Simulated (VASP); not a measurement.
# BaIrF6 (R-3) in VASP: single point with r2SCAN

Aim: the single point of BaIrF6 with r2SCAN.

Program: VASP 6.6.1. These are calculated values, not measurements. Logs are shortened: lines on timing, memory, paths and dates and some standing lists are left out, and cuts for length are marked.

### 1 The cell of the first run

The structure is trigonal, space group R-3 (No. 148). Conventional cell: a = 7.270 Å, b = 7.270 Å, c = 7.174 Å, α = 90.00°, β = 90.00°, γ = 120.00°. Ba (site symmetry -3) has 12 F at 2.76 to 2.83 Å and 2 Ir at 3.59 Å within 3.6 Å. Ir (site symmetry -3) has 6 F at 1.94 Å within 2.6 Å. F (site symmetry 1) has 1 Ir at 1.94 Å within 2.6 Å.

### 2 Single point, r2SCAN

Input file POSCAR:

```
BaIrF6
1.0
    4.8308713740      0.0029307901      0.0034239583
   -0.6427971853      4.7879158932      0.0034239583
   -0.6427971853     -0.7353123714      4.7311167857
Ba Ir F
1 1 6
Direct
    0.5000000000      0.5000000000      0.5000000000
    0.0000000000      0.0000000000      0.0000000000
    0.2261342525      0.3415046439      0.9344570127
    0.9344570127      0.2261342525      0.3415046439
    0.3415046439      0.9344570127      0.2261342525
    0.7738657475      0.6584953561      0.0655429873
    0.0655429873      0.7738657475      0.6584953561
    0.6584953561      0.0655429873      0.7738657475
```

Input file INCAR.step1:

```
SYSTEM = BaIrF6
PREC = Accurate ; ENCUT = 660
ISMEAR = -1 ; SIGMA = 0.1
LREAL = .False. ; LASPH = .True.
NELM = 120 ; NBANDS = 40
GGA = PE ; ALGO = Normal
EDIFF = 1E-5 ; LWAVE = .True.
LCHARG = .False. ; GGA_COMPAT = .False.
```

Input file INCAR.step2:

```
SYSTEM = BaIrF6
PREC = Accurate ; ENCUT = 660
EDIFF = 1E-6 ; ISMEAR = -1
SIGMA = 0.1 ; LREAL = .False.
LASPH = .True. ; NELM = 120
ALGO = Normal ; ISIF = 2
LWAVE = .False. ; LCHARG = .True.
METAGGA = R2SCAN ; LMIXTAU = .True.
LELF = .True. ; LVHAR = .True.
NBANDS = 40 ; ISTART = 1
GGA_COMPAT = .False.
```

Input file KPOINTS:

```
regular mesh
0
Gamma
  5 5 5
  0 0 0
```

Potentials or basis: VASP PAW PBE potentials, release 64 (Ba_sv, Ir, F).

Launch:

```sh
cat potpaw_PBE.64/Ba_sv/POTCAR potpaw_PBE.64/Ir/POTCAR potpaw_PBE.64/F/POTCAR > POTCAR
cp INCAR.step1 INCAR
mpirun -np 1 vasp_std > vasp.out
cp INCAR.step2 INCAR
mpirun -np 1 vasp_std > vasp.out
```

OUTCAR:

```text
SYSTEM = BaIrF6
   PREC = Accurate
   ENCUT = 660
   EDIFF = 1E-6
   ISMEAR = -1
   LREAL = .False.
   LASPH = .True.
   NELM = 120
   ISIF = 2
   METAGGA = R2SCAN
   ISTART = 1

 ion  position               nearest neighbor table
   1  0.500  0.500  0.500-   3 2.76   6 2.76   5 2.76   8 2.76   7 2.76   4 2.76   6 2.83   3 2.83
                             7 2.83   4 2.83   5 2.83   8 2.83   2 3.59   2 3.59
   2  0.000  0.000  0.000-   3 1.94   6 1.94   4 1.94   7 1.94   5 1.94   8 1.94   1 3.59   1 3.59

   3  0.226  0.342  0.934-   2 1.94   1 2.76   1 2.83
   4  0.934  0.226  0.342-   2 1.94   1 2.76   1 2.83
   5  0.342  0.934  0.226-   2 1.94   1 2.76   1 2.83
   6  0.774  0.658  0.066-   2 1.94   1 2.76   1 2.83
   7  0.066  0.774  0.658-   2 1.94   1 2.76   1 2.83
   8  0.658  0.066  0.774-   2 1.94   1 2.76   1 2.83

  LATTYP: Found a trigonal (rhomboedric) cell.
 ALAT       =     4.8308734764
 COS(alpha) =    -0.1324583956

  Lattice vectors:

 A1 = (   4.8308713740,   0.0029307901,   0.0034239583)
 A2 = (  -0.6427971853,   4.7879158932,   0.0034239583)
 A3 = (  -0.6427971853,  -0.7353123714,   4.7311167857)

Analysis of symmetry for initial positions (statically):
=====================================================================
 Subroutine PRICEL returns:
 Original cell was already a primitive cell.

 Routine SETGRP: Setting up the symmetry group for a
 trigonal (rhombohedral) supercell.

 Subroutine GETGRP returns: Found  6 space group operations
 (whereof  6 operations were pure point group operations)
 out of a pool of 12 trial point group operations.

The static configuration has the point symmetry S_6 .

Analysis of symmetry for dynamics (positions and initial velocities):
=====================================================================
 Subroutine PRICEL returns:
 Original cell was already a primitive cell.

 Routine SETGRP: Setting up the symmetry group for a
 trigonal (rhombohedral) supercell.

 Subroutine GETGRP returns: Found  6 space group operations
 (whereof  6 operations were pure point group operations)
 out of a pool of 12 trial point group operations.

The dynamic configuration has the point symmetry S_6 .

 Subroutine INISYM returns: Found  6 space group operations
 (whereof  6 operations are pure point group operations),
 and found     1 'primitive' translations
[... 105 lines left out ...]
   EDIFF  = 0.1E-05   stopping-criterion for ELM
   LREAL  =      F    real-space projection
   EDIFFG = 0.1E-04   stopping-criterion for IOM
   NSW    =      0    number of steps for IOM
   IBRION =     -1    ionic relax: 0-MD 1-quasi-New 2-CG
   NFREE  =      0    steps in history (QN), initial steepest desc. (CG)
   ISIF   =      2    stress and relaxation
   ISYM   =      2    0-nonsym 1-usesym 2-fastsym
   POTIM  = 0.5000    time-step for ionic-motion
   TEBEG  =    0.0;   TEEND  =   0.0 temperature during run
   PSTRESS=    0.0 pullay stress
   NELECT =      61.0000    total number of electrons
   NUPDOWN=      -1.0000    fix difference up-down
   EMIN   =  10.00;   EMAX   =-10.00  energy-range for DOS
   EFERMI =   0.00;   METHOD = LEGACY
   ISMEAR =    -1;   SIGMA  =   0.10  broadening in eV -4-tet -1-fermi 0-gaus
   EFERMI_NEDOS =   21; number of points for ismear=-14 and -15
   IALGO  =     38    algorithm
   IMIX   =      4    mixing-type and parameters
     AMIX     =   0.40;   BMIX     =  1.00
     AMIX_MAG =   1.60;   BMIX_MAG =  1.00
  volume/ion in A,a.u.               =      13.68        92.34
  Fermi-wavevector in a.u.,A,eV,Ry     =   1.347190  2.545821 24.693509  1.814922
  Thomas-Fermi vector in A             =   2.474961
   LORBIT       =      0    0 simple, 1 ext, 2 COOP (PROOUT), +10 PAW based schemes
   METAGGA = R2SCAN    functional components
   LHFCALC =     F    Hartree Fock is set to
   AEXX    =    0.0000 exact exchange contribution
   IVDW    =     0    specifies the selected vdW correction
   LEPSILON=     F    determine dielectric tensor
   LRPA    =     F    only Hartree local field effects (RPA)
 non-spin polarized calculation
  energy-cutoff  :      660.00
  volume of cell :      109.46
 maximum number of plane-waves:      4243
   NGX = 21   NGY = 21   NGZ = 21

 number of electron      61.0000019 magnetization

 Free energy of the ion-electron system (eV)
  ---------------------------------------------------
  ext. energy  EPLUGINS =         0.00000000
  ---------------------------------------------------
  free energy    TOTEN  =      -118.69433226 eV

  energy without entropy =     -118.43659031  energy(sigma->0) =     -118.56546128

 E-fermi :   1.0910     XC(G=0): -10.6647

 val. band max:        1.0197317462   @ k =   0.4000   0.2000   0.0000
 cond. band min:       4.5237603551   @ k =   0.0000   0.0000   0.0000
 fundamental gap:      3.5040286089
 Fermi energy:         1.0909968554

 k-point     1 :       0.0000    0.0000    0.0000
  band No.  band energies     occupation
      1     -25.2567      2.00000
      2     -23.4300      2.00000
      3     -23.1539      2.00000
      4     -23.1539      2.00000
      5     -22.9142      2.00000
      6     -22.8539      2.00000
[... 978 lines left out ...]
     39      11.2037      0.00000
     40      12.5937      0.00000

------------------------ aborting loop because EDIFF is reached ----------------------------------------

  FORCE on cell =-STRESS in cart. coord.  units (eV):
  Direction    XX          YY          ZZ          XY          YZ          ZX
  --------------------------------------------------------------------------------------
  -------------------------------------------------------------------------------------
  Total        2.4972446      2.5250217      2.5680009      0.1029249      0.1375806      0.1202602
  in kB       36.5514125     36.9579782     37.5870520      1.5064804      2.0137258      1.7602123
  external PRESSURE =      37.0321476 kB  Pullay stress =       0.0000000 kB

 VOLUME and BASIS-vectors are now :
 -----------------------------------------------------------------------------
  energy-cutoff  :      660.00
  volume of cell :      109.46
      direct lattice vectors                 reciprocal lattice vectors
     4.830871374  0.002930790  0.003423958     0.206962162  0.027762318  0.032433922
    -0.642797185  4.787915893  0.003423958    -0.000149672  0.208815852  0.032433922
    -0.642797185 -0.735312371  4.731116786    -0.000149672 -0.000171214  0.211319640

 POSITION                                       TOTAL-FORCE (eV/Angst)
 -----------------------------------------------------------------------------------
      1.77264      2.02777      2.36898         0.000000     -0.000000      0.000000
      0.00000      0.00000      0.00000        -0.000000     -0.000000      0.000000
      0.27224      0.94864      4.42297         0.119559      0.247643     -0.049851
      4.14936      0.83434      1.61967        -0.102657      0.106796      0.236987
      0.90374      4.30882      1.07424         0.229441     -0.072642      0.142080
      3.27304      3.10689      0.31500        -0.119559     -0.247643      0.049851
     -0.60409      3.22120      3.11829         0.102657     -0.106796     -0.236987
      2.64154     -0.25329      3.66373        -0.229441      0.072642     -0.142080
 -----------------------------------------------------------------------------------
    total drift:                               -0.000000      0.000000      0.000000

  FREE ENERGIE OF THE ION-ELECTRON SYSTEM (eV)
  ---------------------------------------------------
  free  energy   TOTEN  =      -118.6943322574 eV

  energy  without entropy=     -118.4365903121  energy(sigma->0) =     -118.56546128
```

OUTCAR.step1:

```text
SYSTEM = BaIrF6
   PREC = Accurate
   ENCUT = 660
   ISMEAR = -1
   LREAL = .False.
   LASPH = .True.
[... 1231 lines left out ...]
      3.27304      3.10689      0.31500        -0.220300     -0.400665      0.079488
     -0.60409      3.22120      3.11829         0.168539     -0.199564     -0.383604
      2.64154     -0.25329      3.66373        -0.367624      0.120482     -0.256358
 -----------------------------------------------------------------------------------
    total drift:                               -0.000000      0.000000      0.000000

  FREE ENERGIE OF THE ION-ELECTRON SYSTEM (eV)
  ---------------------------------------------------
  free  energy   TOTEN  =       -40.9683550051 eV

  energy  without entropy=      -40.7107341519  energy(sigma->0) =      -40.83954458
```

It took 13 min on 1 thread of Intel Xeon 8259CL, shared host; peak memory 0.35 GiB.

Results:

```
Free energy   : -118.6943 eV
Pressure      : 3.7 GPa
Largest force : 0.279 eV/Å
```

Forces in eV/Å, atoms in the order of the input:
```
Ba   0.000  0.000  0.000
Ir   0.000  0.000  0.000
F    0.120  0.248 -0.050
F   -0.103  0.107  0.237
F    0.229 -0.073  0.142
F   -0.120 -0.248  0.050
F    0.103 -0.107 -0.237
F   -0.229  0.073 -0.142
```

Stress tensor (GPa, compression positive):
```
3.66 0.15 0.18
0.15 3.70 0.20
0.18 0.20 3.76
```

Levels at points of the mesh, in eV from the Fermi level:
| k point | band 29 | band 30 | band 31 | band 32 | band 33 | band 34 |
| --- | --- | --- | --- | --- | --- | --- |
| (0.00, 0.00, 0.00) | -0.20 | -0.20 | -0.16 | 3.43 | 3.43 | 5.91 |

Caveat: the PAW data sets were made with another functional, which shifts forces and pressure a little; spin-orbit coupling is left out, which moves the levels of the heavy elements; an odd number of electrons without spin polarisation forces a metal; a magnetic or distorted state may lie lower.
